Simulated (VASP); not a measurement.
# Si (I4_1/amd) in VASP: a series of runs, part 2 of 2

VASP 6.6.1. The steps go on from the part before.

## (3) Single point, PBEsol

Input file INCAR:

```
SYSTEM = Si
PREC = Accurate
ENCUT = 520
EDIFF = 1E-7
ISMEAR = -1
SIGMA = 0.02
LREAL = .FALSE.
LASPH = .TRUE.
NELM = 60
ALGO = Normal
ISIF = 2
LWAVE = .FALSE.
LCHARG = .TRUE.
GGA = PS
LELF = .TRUE.
LVHAR = .TRUE.
NBANDS = 11
```

Input file KPOINTS:

```
Automatic mesh
0
G
  6 6 6
  0 0 0
```

Input file POSCAR:

```
Si
1.0
    0.0000000000      2.7271278000      2.6866265686
    2.7271278000      0.0000000000      2.6866265686
    2.7271278000      2.7271278000      0.0000000000
Si
2
Direct
    0.7500000000      0.7500000000      0.7500000000
    0.5000000000      0.5000000000      0.5000000000
```

Potentials or basis: VASP PAW PBE potentials, release 64 (Si).

Started as:

```console
$ cat potpaw_PBE.64/Si/POTCAR > POTCAR
$ mpirun -np 1 vasp_std > vasp.out
```

OUTCAR:

```text
SYSTEM = Si
   PREC = Accurate
   ENCUT = 520
   EDIFF = 1E-7
   ISMEAR = -1
   LREAL = .FALSE.
   LASPH = .TRUE.
   NELM = 60
   ISIF = 2
   GGA = PS

 ion  position               nearest neighbor table
   1  0.750  0.750  0.750-   2 2.35   2 2.35   2 2.35   2 2.35
   2  0.500  0.500  0.500-   1 2.35   1 2.35   1 2.35   1 2.35

  LATTYP: Found a body centered tetragonal cell.
 ALAT       =     3.8567411211
 C/A-ratio  =     1.3932107363

  Lattice vectors:

 A1 = (   0.0000000000,  -2.7271278000,  -2.6866265686)
 A2 = (   0.0000000000,   2.7271278000,  -2.6866265686)
 A3 = (   2.7271278000,   0.0000000000,   2.6866265686)

Analysis of symmetry for initial positions (statically):
=====================================================================
 Subroutine PRICEL returns:
 Original cell was already a primitive cell.

 Routine SETGRP: Setting up the symmetry group for a
 body centered tetragonal supercell.

 Subroutine GETGRP returns: Found 16 space group operations
 (whereof  8 operations were pure point group operations)
 out of a pool of 16 trial point group operations.

The static configuration has the point symmetry D_2d.
 The point group associated with its full space group is D_4h.

Analysis of symmetry for dynamics (positions and initial velocities):
=====================================================================
 Subroutine PRICEL returns:
 Original cell was already a primitive cell.

 Routine SETGRP: Setting up the symmetry group for a
 body centered tetragonal supercell.

 Subroutine GETGRP returns: Found 16 space group operations
 (whereof  8 operations were pure point group operations)
 out of a pool of 16 trial point group operations.

The dynamic configuration has the point symmetry D_2d.
 The point group associated with its full space group is D_4h.

 Subroutine INISYM returns: Found 16 space group operations
 (whereof  8 operations are pure point group operations),
 and found     1 'primitive' translations

----------------------------------------------------------------------------------------

                                     Primitive cell

  volume of cell :      39.9621

  direct lattice vectors                    reciprocal lattice vectors
     0.000000000  2.727127800  2.686626569    -0.183343076  0.183343076  0.186106996
     2.727127800  0.000000000  2.686626569     0.183343076 -0.183343076  0.186106996
     2.727127800  2.727127800  0.000000000     0.183343076  0.183343076 -0.186106996

  length of vectors
     3.828209550  3.828209550  3.856741121     0.319163252  0.319163252  0.319163252

  position of ions in fractional coordinates (direct lattice)
     0.750000000  0.750000000  0.750000000
     0.500000000  0.500000000  0.500000000

  ion indices of the primitive-cell ions
   primitive index   ion index
                 1           1
                 2           2

----------------------------------------------------------------------------------------

 KPOINTS: Automatic mesh

Automatic generation of k-mesh.
 Grid dimensions read from file:
 generate k-points for:    6    6    6

 Generating k-lattice:

  Cartesian coordinates                     Fractional coordinates (reciprocal lattice)
    -0.030557179  0.030557179  0.031017833     0.166666667  0.000000000  0.000000000
     0.030557179 -0.030557179  0.031017833     0.000000000  0.166666667  0.000000000
     0.030557179  0.030557179 -0.031017833     0.000000000  0.000000000  0.166666667

  Length of vectors
     0.053193875  0.053193875  0.053193875

  Shift w.r.t. Gamma in fractional coordinates (k-lattice)
     0.000000000  0.000000000  0.000000000

 Subroutine IBZKPT returns following result:
 ===========================================

 Found     30 irreducible k-points:

 Following reciprocal coordinates:
            Coordinates               Weight
  0.000000  0.000000  0.000000      1.000000
  0.166667 -0.000000  0.000000      8.000000
  0.333333  0.000000  0.000000      8.000000
  0.500000 -0.000000  0.000000      4.000000
  0.166667  0.166667  0.000000      2.000000
  0.333333  0.166667  0.000000      8.000000
[... 16 lines left out ...]
  0.333333  0.000000  0.333333      4.000000
  0.500000 -0.000000  0.333333     16.000000
 [... further k-points ...]
   k-points           NKPTS =     30   k-points in BZ     NKDIM =     30   number of bands    NBANDS=     11
   number of dos      NEDOS =    301   number of ions     NIONS =      2
   total plane-waves  NPLWV =  23520
   dimension x,y,z NGX =    28 NGY =   28 NGZ =   30
   dimension x,y,z NGXF=    56 NGYF=   56 NGZF=   60
   ions per type =               2
   NGX,Y,Z   is equivalent  to a cutoff of  12.16, 12.16, 12.93 a.u.
   NGXF,Y,Z  is equivalent  to a cutoff of  24.32, 24.32, 25.86 a.u.
 SYSTEM =  Si
   PREC   = accura    normal or accurate (medium, high low for compatibility)
   ISTART =      0    job   : 0-new  1-cont  2-samecut
   ICHARG =      2    charge: 1-file 2-atom 10-const
   ISPIN  =      1    spin polarized calculation?
   LNONCOLLINEAR =      F non collinear calculations
   LSORBIT =      F    spin-orbit coupling
   LASPH  =      T    aspherical Exc in radial PAW
   ENCUT  =  520.0 eV  38.22 Ry    6.18 a.u.   7.12  7.12  7.17*2*pi/ulx,y,z
   NELM   =     60;   NELMIN=  2; NELMDL= -5     # of ELM steps
   EDIFF  = 0.1E-06   stopping-criterion for ELM
   LREAL  =      F    real-space projection
   EDIFFG = 0.1E-05   stopping-criterion for IOM
   NSW    =      0    number of steps for IOM
   IBRION =     -1    ionic relax: 0-MD 1-quasi-New 2-CG
   NFREE  =      0    steps in history (QN), initial steepest desc. (CG)
   ISIF   =      2    stress and relaxation
   ISYM   =      2    0-nonsym 1-usesym 2-fastsym
   POTIM  = 0.5000    time-step for ionic-motion
   TEBEG  =    0.0;   TEEND  =   0.0 temperature during run
   PSTRESS=    0.0 pullay stress
   NELECT =       8.0000    total number of electrons
   NUPDOWN=      -1.0000    fix difference up-down
   EMIN   =  10.00;   EMAX   =-10.00  energy-range for DOS
   EFERMI =   0.00;   METHOD = LEGACY
   ISMEAR =    -1;   SIGMA  =   0.02  broadening in eV -4-tet -1-fermi 0-gaus
   EFERMI_NEDOS =   21; number of points for ismear=-14 and -15
   IALGO  =     38    algorithm
   IMIX   =      4    mixing-type and parameters
     AMIX     =   0.40;   BMIX     =  1.00
     AMIX_MAG =   1.60;   BMIX_MAG =  1.00
  volume/ion in A,a.u.               =      19.98       134.84
  Fermi-wavevector in a.u.,A,eV,Ry     =   0.957684  1.809760 12.478691  0.917158
  Thomas-Fermi vector in A             =   2.086724
   LORBIT       =      0    0 simple, 1 ext, 2 COOP (PROOUT), +10 PAW based schemes
   GGA     = PS    functional components
   LHFCALC =     F    Hartree Fock is set to
   AEXX    =    0.0000 exact exchange contribution
   IVDW    =     0    specifies the selected vdW correction
   LEPSILON=     F    determine dielectric tensor
   LRPA    =     F    only Hartree local field effects (RPA)
 non-spin polarized calculation
  energy-cutoff  :      520.00
  volume of cell :       39.96
 maximum number of plane-waves:      1091
   NGX = 15   NGY = 15   NGZ = 15

 number of electron       8.0000000 magnetization

 Free energy of the ion-electron system (eV)
  ---------------------------------------------------
  ext. energy  EPLUGINS =         0.00000000
  ---------------------------------------------------
  free energy    TOTEN  =       -11.46552244 eV

  energy without entropy =      -11.46552229  energy(sigma->0) =      -11.46552237

 E-fermi :   6.0947     XC(G=0):  -9.5574

 val. band max:        5.8881725464   @ k =   0.0000   0.0000   0.0000
 cond. band min:       6.3207496191   @ k =   0.5000   0.5000   0.0000
 fundamental gap:      0.4325770727
 Fermi energy:         6.0947460366

 k-point     1 :       0.0000    0.0000    0.0000
  band No.  band energies     occupation
      1      -6.1870      2.00000
      2       5.7850      2.00000
      3       5.7850      2.00000
      4       5.8882      1.99993
      5       8.2989      0.00000
      6       8.3520      0.00000
      7       8.3520      0.00000
      8       9.1631      0.00000
      9      13.3678      0.00000
     10      13.5344      0.00000
     11      13.6382      0.00000
[... 309 lines left out ...]
 k-point    24 :       0.5000   -0.0000    0.3333
  band No.  band energies     occupation
      1      -3.1177      2.00000
      2      -0.7821      2.00000
      3       2.1372      2.00000
      4       3.2765      2.00000
      5       6.8008      0.00000
      6       8.4888      0.00000
      7      13.0869      0.00000
      8      13.3992      0.00000
      9      16.2406      0.00000
     10      16.5995      0.00000
     11      18.0583      0.00000

 [... further k-points ...]
[... 5 lines left out ...]
  --------------------------------------------------------------------------------------
  -------------------------------------------------------------------------------------
  Total        0.0156742      0.0156742      0.3566304      0.0000000      0.0000000      0.0000000
  in kB        0.6284171      0.6284171     14.2981785      0.0000000      0.0000000      0.0000000
  external PRESSURE =       5.1850042 kB  Pullay stress =       0.0000000 kB

 VOLUME and BASIS-vectors are now :
 -----------------------------------------------------------------------------
  energy-cutoff  :      520.00
  volume of cell :       39.96
      direct lattice vectors                 reciprocal lattice vectors
     0.000000000  2.727127800  2.686626569    -0.183343076  0.183343076  0.186106996
     2.727127800  0.000000000  2.686626569     0.183343076 -0.183343076  0.186106996
     2.727127800  2.727127800  0.000000000     0.183343076  0.183343076 -0.186106996

 POSITION                                       TOTAL-FORCE (eV/Angst)
 -----------------------------------------------------------------------------------
      4.09069      4.09069      4.02994         0.000000      0.000000     -0.000000
      2.72713      2.72713      2.68663         0.000000      0.000000      0.000000
 -----------------------------------------------------------------------------------
    total drift:                                0.000000      0.000000     -0.000000

  FREE ENERGIE OF THE ION-ELECTRON SYSTEM (eV)
  ---------------------------------------------------
  free  energy   TOTEN  =       -11.4655224413 eV

  energy  without entropy=      -11.4655222945  energy(sigma->0) =      -11.46552237
```

stdout:

```text
POSCAR found type information on POSCAR Si
 POSCAR found :  1 types and       2 ions
 scaLAPACK will be used
 -----------------------------------------------------------------------------
|                                                                             |
|                                                                             |
|     You enforced a specific xc type in the INCAR file but a different       |
|     I HOPE YOU KNOW WHAT YOU ARE DOING!                                     |
|                                                                             |
 -----------------------------------------------------------------------------

 LDA part: xc-table for (Slater+PW92), standard interpolation
 POSCAR, INCAR and KPOINTS ok, starting setup
 FFT: planning ... GRIDC
 FFT: planning ... GRID_SOFT
 FFT: planning ... GRID
 WAVECAR not read
 entering main loop
```

It took 7.2 s on 1 thread of Intel Xeon Platinum 8488C (Sapphire Rapids), shared host; peak memory 0.15 GiB.

Results:

```
Free energy            : -11.4655 eV
Pressure               : 0.5 GPa
Band gap on the k mesh : 0.43 eV, indirect (least direct gap 2.41 eV)
```

Caveat: the PAW data sets were made with another functional, which shifts forces and pressure a little. A k mesh can miss the band edges.

## (4) Single point, PBEsol

Input file INCAR:

```
SYSTEM = Si
PREC = Accurate
ENCUT = 520
EDIFF = 1E-6
ISMEAR = -1
SIGMA = 0.02
LREAL = .FALSE.
LASPH = .TRUE.
NELM = 60
ALGO = Normal
ISIF = 2
LWAVE = .FALSE.
LCHARG = .FALSE.
GGA = PS
NBANDS = 11
```

KPOINTS is that of step 3.

Input file POSCAR:

```
Si
1.0
    0.0000000000      2.7406956000      2.6600921478
    2.7406956000      0.0000000000      2.6600921478
    2.7406956000      2.7406956000      0.0000000000
Si
2
Direct
    0.7500000000      0.7500000000      0.7500000000
    0.5000000000      0.5000000000      0.5000000000
```

Started as:

```console
$ cat potpaw_PBE.64/Si/POTCAR > POTCAR
$ mpirun -np 1 vasp_std > vasp.out
```

It took 6.4 s on 1 thread of Intel Xeon Platinum 8488C (Sapphire Rapids), shared host; peak memory 0.15 GiB.

The run converged. Its results:

| Quantity | Value |
| --- | --- |
| Free energy | -11.4605 eV |
| Pressure | 0.5 GPa |
| Band gap on the k mesh | 0.29 eV, indirect (least direct gap 2.31 eV) |

Stress tensor (GPa, compression positive):
```
-0.39  0.00  0.00
 0.00 -0.39  0.00
 0.00  0.00  2.27
```

Levels at points of the mesh, in eV from the valence-band top:
```csv
k point,band 1,band 2,band 3,band 4,band 5,band 6,band 7,band 8
"(0.00, 0.00, 0.00)",-12.14,-0.20,-0.20,0.00,2.31,2.42,2.42,3.20
"(0.50, 0.00, 0.00)",-9.78,-7.16,-1.48,-1.20,1.30,3.02,3.29,7.39
"(0.50, 0.50, 0.00)",-7.85,-7.85,-3.17,-3.17,0.29,0.29,9.91,9.91
"(0.50, 0.00, 0.50)",-8.03,-8.03,-2.94,-2.94,0.53,0.53,9.81,9.81
```

Caveat: the PAW data sets were made with another functional, which shifts forces and pressure a little. A k mesh can miss the band edges.
